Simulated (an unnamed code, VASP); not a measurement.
# ClF3 (Pnma): VASP beside the unnamed code

One calculation is typed for both programs; each brings its own data sets. How far apart do they land? The cell is taken from a series of runs on this material, whose earlier steps may have relaxed, scaled, displaced or heated it; both programs get it as it stands.

Main program and level: unnamed code; plane waves, with VASP 6.6.1 beside it; LDA.

### Step 1. Starting point

Symmetry: Pnma, No. 62, orthorhombic system. Conventional cell: a = 8.573 Å, b = 6.052 Å, c = 4.397 Å, α = 90.00°, β = 90.00°, γ = 90.00°. Nearest to Cl lie 3 F at 1.61 to 1.73 Å. F has 1 Cl at 1.61 Å nearest. Nearest to F lie 1 Cl at 1.73 Å. Farther neighbours and most contacts between anions are not listed.

As a file:

```
Cl F
1.0
     8.57346    0.00000    0.00000
     0.00000    6.05243    0.00000
     0.00000    0.00000    4.39676
Cl F
4 12
Direct
  0.16027 0.75000 0.61471
  0.83973 0.25000 0.38529
  0.66027 0.75000 0.88529
  0.33973 0.25000 0.11471
  0.04403 0.75000 0.90332
  0.84700 0.96395 0.36855
  0.34700 0.96395 0.13145
  0.54403 0.75000 0.59668
  0.34700 0.53605 0.13145
  0.95597 0.25000 0.09668
  0.84700 0.53605 0.36855
  0.15300 0.46395 0.63145
  0.65300 0.46395 0.86855
  0.15300 0.03605 0.63145
  0.65300 0.03605 0.86855
  0.45597 0.25000 0.40332
```

### Step 2. VASP: relaxation of cell and atoms, LDA

The relaxed volume is the usual yardstick between codes: in a stiff, nearly cubic crystal its relative difference is about their pressure difference at one cell divided by the bulk modulus.

Lines of VASP's logs that name or quote its potential files are left out.

File INCAR:

```
SYSTEM = ClF3
PREC = Accurate
ENCUT = 600
EDIFF = 1E-07
NELM = 120
ISMEAR = -1
SIGMA = 0.01
LREAL = .FALSE.
ALGO = Normal
GGA = PW92
NBANDS = 72
LORBIT = 11
LWAVE = .FALSE.
LCHARG = .FALSE.
ISIF = 3
IBRION = 2
NSW = 80
EDIFFG = -0.005
LASPH = .TRUE.
GGA_COMPAT = .FALSE.
NELMIN = 4
EFERMI = MIDGAP
KPAR = 4
```

File POSCAR:

```
ClF3
1.0
    8.5734600000      0.0000000000      0.0000000000
    0.0000000000      6.0524260000      0.0000000000
    0.0000000000      0.0000000000      4.3967620000
Cl F
4 12
Direct
    0.1602699494      0.7500000826      0.6147066864
    0.8397300506      0.2500000826      0.3852933136
    0.6602699494      0.7500000826      0.8852933136
    0.3397300506      0.2500000826      0.1147066864
    0.0440323977      0.7500000826      0.9033154399
    0.8470009774      0.9639469776      0.3685548592
    0.3470009774      0.9639469776      0.1314451408
    0.5440323977      0.7500000826      0.5966845601
    0.3470009774      0.5360531876      0.1314451408
    0.9559676023      0.2500000826      0.0966845601
    0.8470009774      0.5360531876      0.3685548592
    0.1529990226      0.4639469776      0.6314451408
    0.6529990226      0.4639469776      0.8685548592
    0.1529990226      0.0360531876      0.6314451408
    0.6529990226      0.0360531876      0.8685548592
    0.4559676023      0.2500000826      0.4033154399
```

File KPOINTS:

```
Automatic mesh
0
Gamma
3 5 6
0 0 0
```

The projector-augmented-wave data sets are Cl and F (LDA family, release 64).

On the command line:

```console
$ mpirun -np 4 vasp_std
```

Numbers of over 12 decimals in the logs are rounded to 6 here.

Output:

```text
[banner, memory and clock lines left out]
running    4 mpi-ranks, on    1 nodes
 distrk:  each k-point on    1 cores,    4 groups
 distr:  one band on    1 cores,    1 groups

 POSCAR found type information on POSCAR ClF
 POSCAR found :  2 types and      16 ions
|                                                                             |
|               ----> ADVICE to this user running VASP <----                  |
|                                                                             |
|     You enforced a specific xc type in the INCAR file but a different       |
|     [... a line on the potential file left out ...]
|     I HOPE YOU KNOW WHAT YOU ARE DOING!                                     |
|                                                                             |

 LDA part: xc-table for (Slater(with rela. corr.)+PW92), standard interpolation
 POSCAR, INCAR and KPOINTS ok, starting setup
 FFT: planning ... GRIDC
 FFT: planning ... GRID_SOFT
 FFT: planning ... GRID
 WAVECAR not read
 entering main loop
       N       E                     dE             d eps       ncg     rms          rms(c)
DAV:   1     0.897529374315E+03    0.89753E+03   -0.67795E+04  3464   0.166E+03
DAV:   2     0.229312915828E+01   -0.89524E+03   -0.86537E+03  4240   0.371E+02
DAV:   3    -0.579583225888E+02   -0.60251E+02   -0.59547E+02  4104   0.988E+01
DAV:   4    -0.586868564575E+02   -0.72853E+00   -0.72744E+00  3952   0.121E+01
DAV:   5    -0.586971210400E+02   -0.10265E-01   -0.10263E-01  3952   0.135E+00    0.559E+01
DAV:   6    -0.480438040197E+02    0.10653E+02   -0.26868E+01  3664   0.294E+01    0.304E+01
DAV:   7    -0.474837130705E+02    0.56009E+00   -0.59272E+00  3832   0.107E+01    0.256E+01
DAV:   8    -0.474568729341E+02    0.26840E-01   -0.48459E-01  3888   0.349E+00    0.597E+00
DAV:   9    -0.473899784502E+02    0.66894E-01   -0.32148E-01  3824   0.274E+00    0.314E+00
DAV:  10    -0.473835960153E+02    0.63824E-02   -0.15533E-02  4056   0.712E-01    0.237E+00
DAV:  11    -0.473830335335E+02    0.56248E-03   -0.37228E-03  3840   0.254E-01    0.101E+00
DAV:  12    -0.473826527746E+02    0.38076E-03   -0.69531E-04  3776   0.126E-01    0.236E-01
DAV:  13    -0.473826165695E+02    0.36205E-04   -0.15748E-04  4016   0.626E-02    0.751E-02
DAV:  14    -0.473826167619E+02   -0.19237E-06   -0.76931E-06  3800   0.165E-02    0.592E-02
DAV:  15    -0.473826161027E+02    0.65920E-06   -0.14259E-06  4080   0.795E-03    0.109E-02
DAV:  16    -0.473826161318E+02   -0.29162E-07   -0.63924E-07  3712   0.388E-03
   1 F= -.47382616E+02 E0= -.47382616E+02  d E =-.473826E+02
[... from here on, the cycles between the ionic steps are left out ...]
   2 F= -.47385029E+02 E0= -.47385029E+02  d E =-.241302E-02
  36 F= -.47617779E+02 E0= -.47617779E+02  d E =-.816195E-04
  37 F= -.47617785E+02 E0= -.47617785E+02  d E =-.875557E-04
  38 F= -.47617800E+02 E0= -.47617800E+02  d E =-.149741E-04
  39 F= -.47617800E+02 E0= -.47617800E+02  d E =-.149649E-04
  40 F= -.47617814E+02 E0= -.47617814E+02  d E =-.135959E-04
  41 F= -.47617820E+02 E0= -.47617820E+02  d E =-.196659E-04
  42 F= -.47617828E+02 E0= -.47617828E+02  d E =-.844571E-05
  43 F= -.47617849E+02 E0= -.47617849E+02  d E =-.290841E-04
  44 F= -.47617869E+02 E0= -.47617869E+02  d E =-.489782E-04
  45 F= -.47617869E+02 E0= -.47617869E+02  d E =-.495353E-04
  46 F= -.47617869E+02 E0= -.47617869E+02  d E =-.494961E-04
 curvature:  -4.52 expect dE=-0.518E-04 dE for cont linesearch -0.268E-07
 trial: gam= 0.21856 g(F)=  0.900E-05 g(S)=  0.245E-05 ort =-0.136E-05 (trialstep = 0.522E+00)
 search vector abs. value=  0.258E-04
 bond charge predicted
       N       E                     dE             d eps       ncg     rms          rms(c)
DAV:   1    -0.476178730654E+02   -0.36873E-05   -0.10138E-03  3456   0.143E-01    0.194E-02
DAV:   2    -0.476178742967E+02   -0.12313E-05   -0.34713E-05  3976   0.269E-02    0.104E-02
DAV:   3    -0.476178740554E+02    0.24130E-06   -0.82138E-07  3848   0.539E-03    0.410E-03
DAV:   4    -0.476178740023E+02    0.53025E-07   -0.18836E-07  2384   0.199E-03
  47 F= -.47617874E+02 E0= -.47617874E+02  d E =-.463106E-05
 trial-energy change:   -0.000005  1 .order   -0.000005   -0.000006   -0.000003
 step:   1.1612(harm=  1.1612)  dis= 0.00052  next Energy=   -47.617876 (dE=-0.647E-05)
 reached required accuracy - stopping structural energy minimisation
```

From OUTCAR (step 2):

```text
ion  position               nearest neighbor table
   1  0.160  0.750  0.615-   5 1.61  14 1.73  12 1.73
   2  0.840  0.250  0.385-  10 1.61  11 1.73   6 1.73
   3  0.660  0.750  0.885-   8 1.61  15 1.73  13 1.73
   4  0.340  0.250  0.115-  16 1.61   9 1.73   7 1.73
   5  0.044  0.750  0.903-   1 1.61
   6  0.847  0.964  0.369-   2 1.73
   7  0.347  0.964  0.131-   4 1.73
   8  0.544  0.750  0.597-   3 1.61
   9  0.347  0.536  0.131-   4 1.73
  10  0.956  0.250  0.097-   2 1.61
  11  0.847  0.536  0.369-   2 1.73
  12  0.153  0.464  0.631-   1 1.73
  13  0.653  0.464  0.869-   3 1.73
  14  0.153  0.036  0.631-   1 1.73
  15  0.653  0.036  0.869-   3 1.73
  16  0.456  0.250  0.403-   4 1.61

  LATTYP: Found a simple orthorhombic cell.
 ALAT       =     4.3967620000
 B/A-ratio  =     1.3765643899
 C/A-ratio  =     1.9499486213

 Subroutine GETGRP returns: Found  8 space group operations
 (whereof  2 operations were pure point group operations)

The static configuration has the point symmetry S_2 .
 The point group associated with its full space group is D_2h.

 Found     24 irreducible k-points:

   k-points           NKPTS =     24   k-points in BZ     NKDIM =     24   number of bands    NBANDS=     72

   dimension x,y,z NGX =    70 NGY =   48 NGZ =   36
   dimension x,y,z NGXF=   140 NGYF=   96 NGZF=   72

   ENCUT  =  600.0 eV  44.10 Ry    6.64 a.u.  17.12 12.09  8.78*2*pi/ulx,y,z

   NELECT =     112.0000    total number of electrons

 k-points in reciprocal lattice and weights: Automatic mesh
   0.00000000  0.00000000  0.00000000       0.011
   0.33333333  0.00000000  0.00000000       0.022
   0.00000000  0.20000000  0.00000000       0.022
   0.33333333  0.20000000  0.00000000       0.044
   0.00000000  0.40000000  0.00000000       0.022
   0.33333333  0.40000000  0.00000000       0.044
   0.00000000  0.00000000  0.16666667       0.022
   0.33333333  0.00000000  0.16666667       0.044
   0.00000000  0.20000000  0.16666667       0.044
[...]
0.00000000  0.40000000  0.50000000       0.022
   0.33333333  0.40000000  0.50000000       0.044

 average (electrostatic) potential at core
       1-102.1345       2-102.1345       3-102.1345       4-102.1345       5 -79.5506
       6 -77.9076       7 -77.9076       8 -79.5506       9 -77.9076      10 -79.5506
      11 -77.9076      12 -77.9076      13 -77.9076      14 -77.9076      15 -77.9076
      16 -79.5506

 E-fermi :   1.3453

 k-point     1 :       0.0000    0.0000    0.0000
  band No.  band energies     occupation
    ...
     52      -1.7225      2.00000
     53      -0.8095      2.00000
     54      -0.7505      2.00000
     55      -0.5960      2.00000
     56      -0.0170      2.00000
     57       2.7179      0.00000
     58       2.9218      0.00000
     59       3.1388      0.00000
     60       3.1647      0.00000
     61       4.9699      0.00000
    ...

 k-point     2 :       0.3333    0.0000    0.0000
  band No.  band energies     occupation
    ...
     52      -1.6759      2.00000
     53      -0.8295      2.00000
     54      -0.8240      2.00000
     55      -0.3913      2.00000
     56      -0.1276      2.00000
     57       2.8126      0.00000
     58       2.9870      0.00000
     59       3.0159      0.00000
     60       3.1153      0.00000
     61       4.9861      0.00000
    ...

 k-point     3 :       0.0000    0.2000    0.0000
  band No.  band energies     occupation
    ...
     52      -1.7304      2.00000
     53      -0.6679      2.00000
     54      -0.6654      2.00000
     55      -0.5247      2.00000
     56      -0.0378      2.00000
     57       2.7602      0.00000
     58       2.8553      0.00000
     59       3.1469      0.00000
     60       3.1724      0.00000
     61       4.7042      0.00000
    ...

  Total       -0.0284368     -0.0165524     -0.0001534      0.0000000     -0.0000000      0.0000000
  in kB       -0.2291564     -0.1333863     -0.0012359      0.0000000     -0.0000000      0.0000000
  external PRESSURE =      -0.1212595 kB  Pullay stress =       0.0000000 kB

  energy-cutoff  :      600.00
  volume of cell :      198.82
      direct lattice vectors                 reciprocal lattice vectors
     8.163327487  0.000000000  0.000000000     0.122499067  0.000000000  0.000000000
     0.000000000  5.873860686  0.000000000     0.000000000  0.170245781  0.000000000
     0.000000000 -0.000000000  4.146379694     0.000000000 -0.000000000  0.241174247

 POSITION                                       TOTAL-FORCE (eV/Angst)
 -----------------------------------------------------------------------------------
      1.32373      4.40540      2.51741        -0.000699      0.000000     -0.003189
      6.83959      1.46847      1.62897         0.000699      0.000000      0.003189
      5.40540      4.40540      3.70216        -0.000699      0.000000      0.003189
      2.75793      1.46847      0.44422         0.000699      0.000000     -0.003189
      0.33021      4.40540      3.78352         0.001618      0.000000     -0.002174
      6.91096      5.61765      1.54984        -0.000528     -0.000039      0.000396
      2.82930      5.61765      0.52335        -0.000528     -0.000039     -0.000396
      4.41188      4.40540      2.43605         0.001618      0.000000      0.002174
      2.82930      3.19314      0.52335        -0.000528      0.000039     -0.000396
      7.83312      1.46847      0.36286        -0.001618      0.000000      0.002174
      6.91096      3.19314      1.54984        -0.000528      0.000039      0.000396
      1.25237      2.68072      2.59654         0.000528     -0.000039     -0.000396
      5.33403      2.68072      3.62303         0.000528     -0.000039      0.000396
      1.25237      0.25621      2.59654         0.000528      0.000039     -0.000396
      5.33403      0.25621      3.62303         0.000528      0.000039      0.000396
      3.75145      1.46847      1.71033        -0.001618      0.000000     -0.002174
 -----------------------------------------------------------------------------------
    total drift:                               -0.000539     -0.000980     -0.001329

  FREE ENERGIE OF THE ION-ELECTRON SYSTEM (eV)
  ---------------------------------------------------
  free  energy   TOTEN  =       -47.6178740023 eV

  energy  without entropy=      -47.6178740023  energy(sigma->0) =      -47.61787400

 reached required accuracy - stopping structural energy minimisation

 total charge
# of ion       s       p       d       tot
------------------------------------------
    1        1.676   2.957   0.000   4.633
    2        1.676   2.957   0.000   4.633
    3        1.676   2.957   0.000   4.633
    4        1.676   2.957   0.000   4.633
    5        1.752   4.255   0.000   6.007
    6        1.744   4.269   0.000   6.013
    7        1.744   4.269   0.000   6.013
    8        1.752   4.255   0.000   6.007
    9        1.744   4.269   0.000   6.013
   10        1.752   4.255   0.000   6.007
   11        1.744   4.269   0.000   6.013
   12        1.744   4.269   0.000   6.013
   13        1.744   4.269   0.000   6.013
   14        1.744   4.269   0.000   6.013
   15        1.744   4.269   0.000   6.013
   16        1.752   4.255   0.000   6.007
--------------------------------------------------
tot         27.665  63.003   0.000  90.669

[... 3 further parts left out ...]
```

After so large a change of volume the plane waves of the start cell no longer fit, so the final stress carries a basis-set error. The run keeps the 8 symmetry operations of its start, so it cannot find a distortion of lower symmetry.

(Part 1 of 2 ends here.)

[Lines on the potential files, build, host, timing and source positions are cut from VASP's logs without a mark.]

[Logs are printed without paths, hosts, clocks, repeated set-up lines and the standing remarks that a program may print on its own settings, such as how far it seeks lower states.]

[Hosts, paths, dates, database ids (printed as entryN), source tags and the programs' standing remarks are cut or masked in the printed files.]

[VASP runs that did not converge can be left out without a line of their own.]
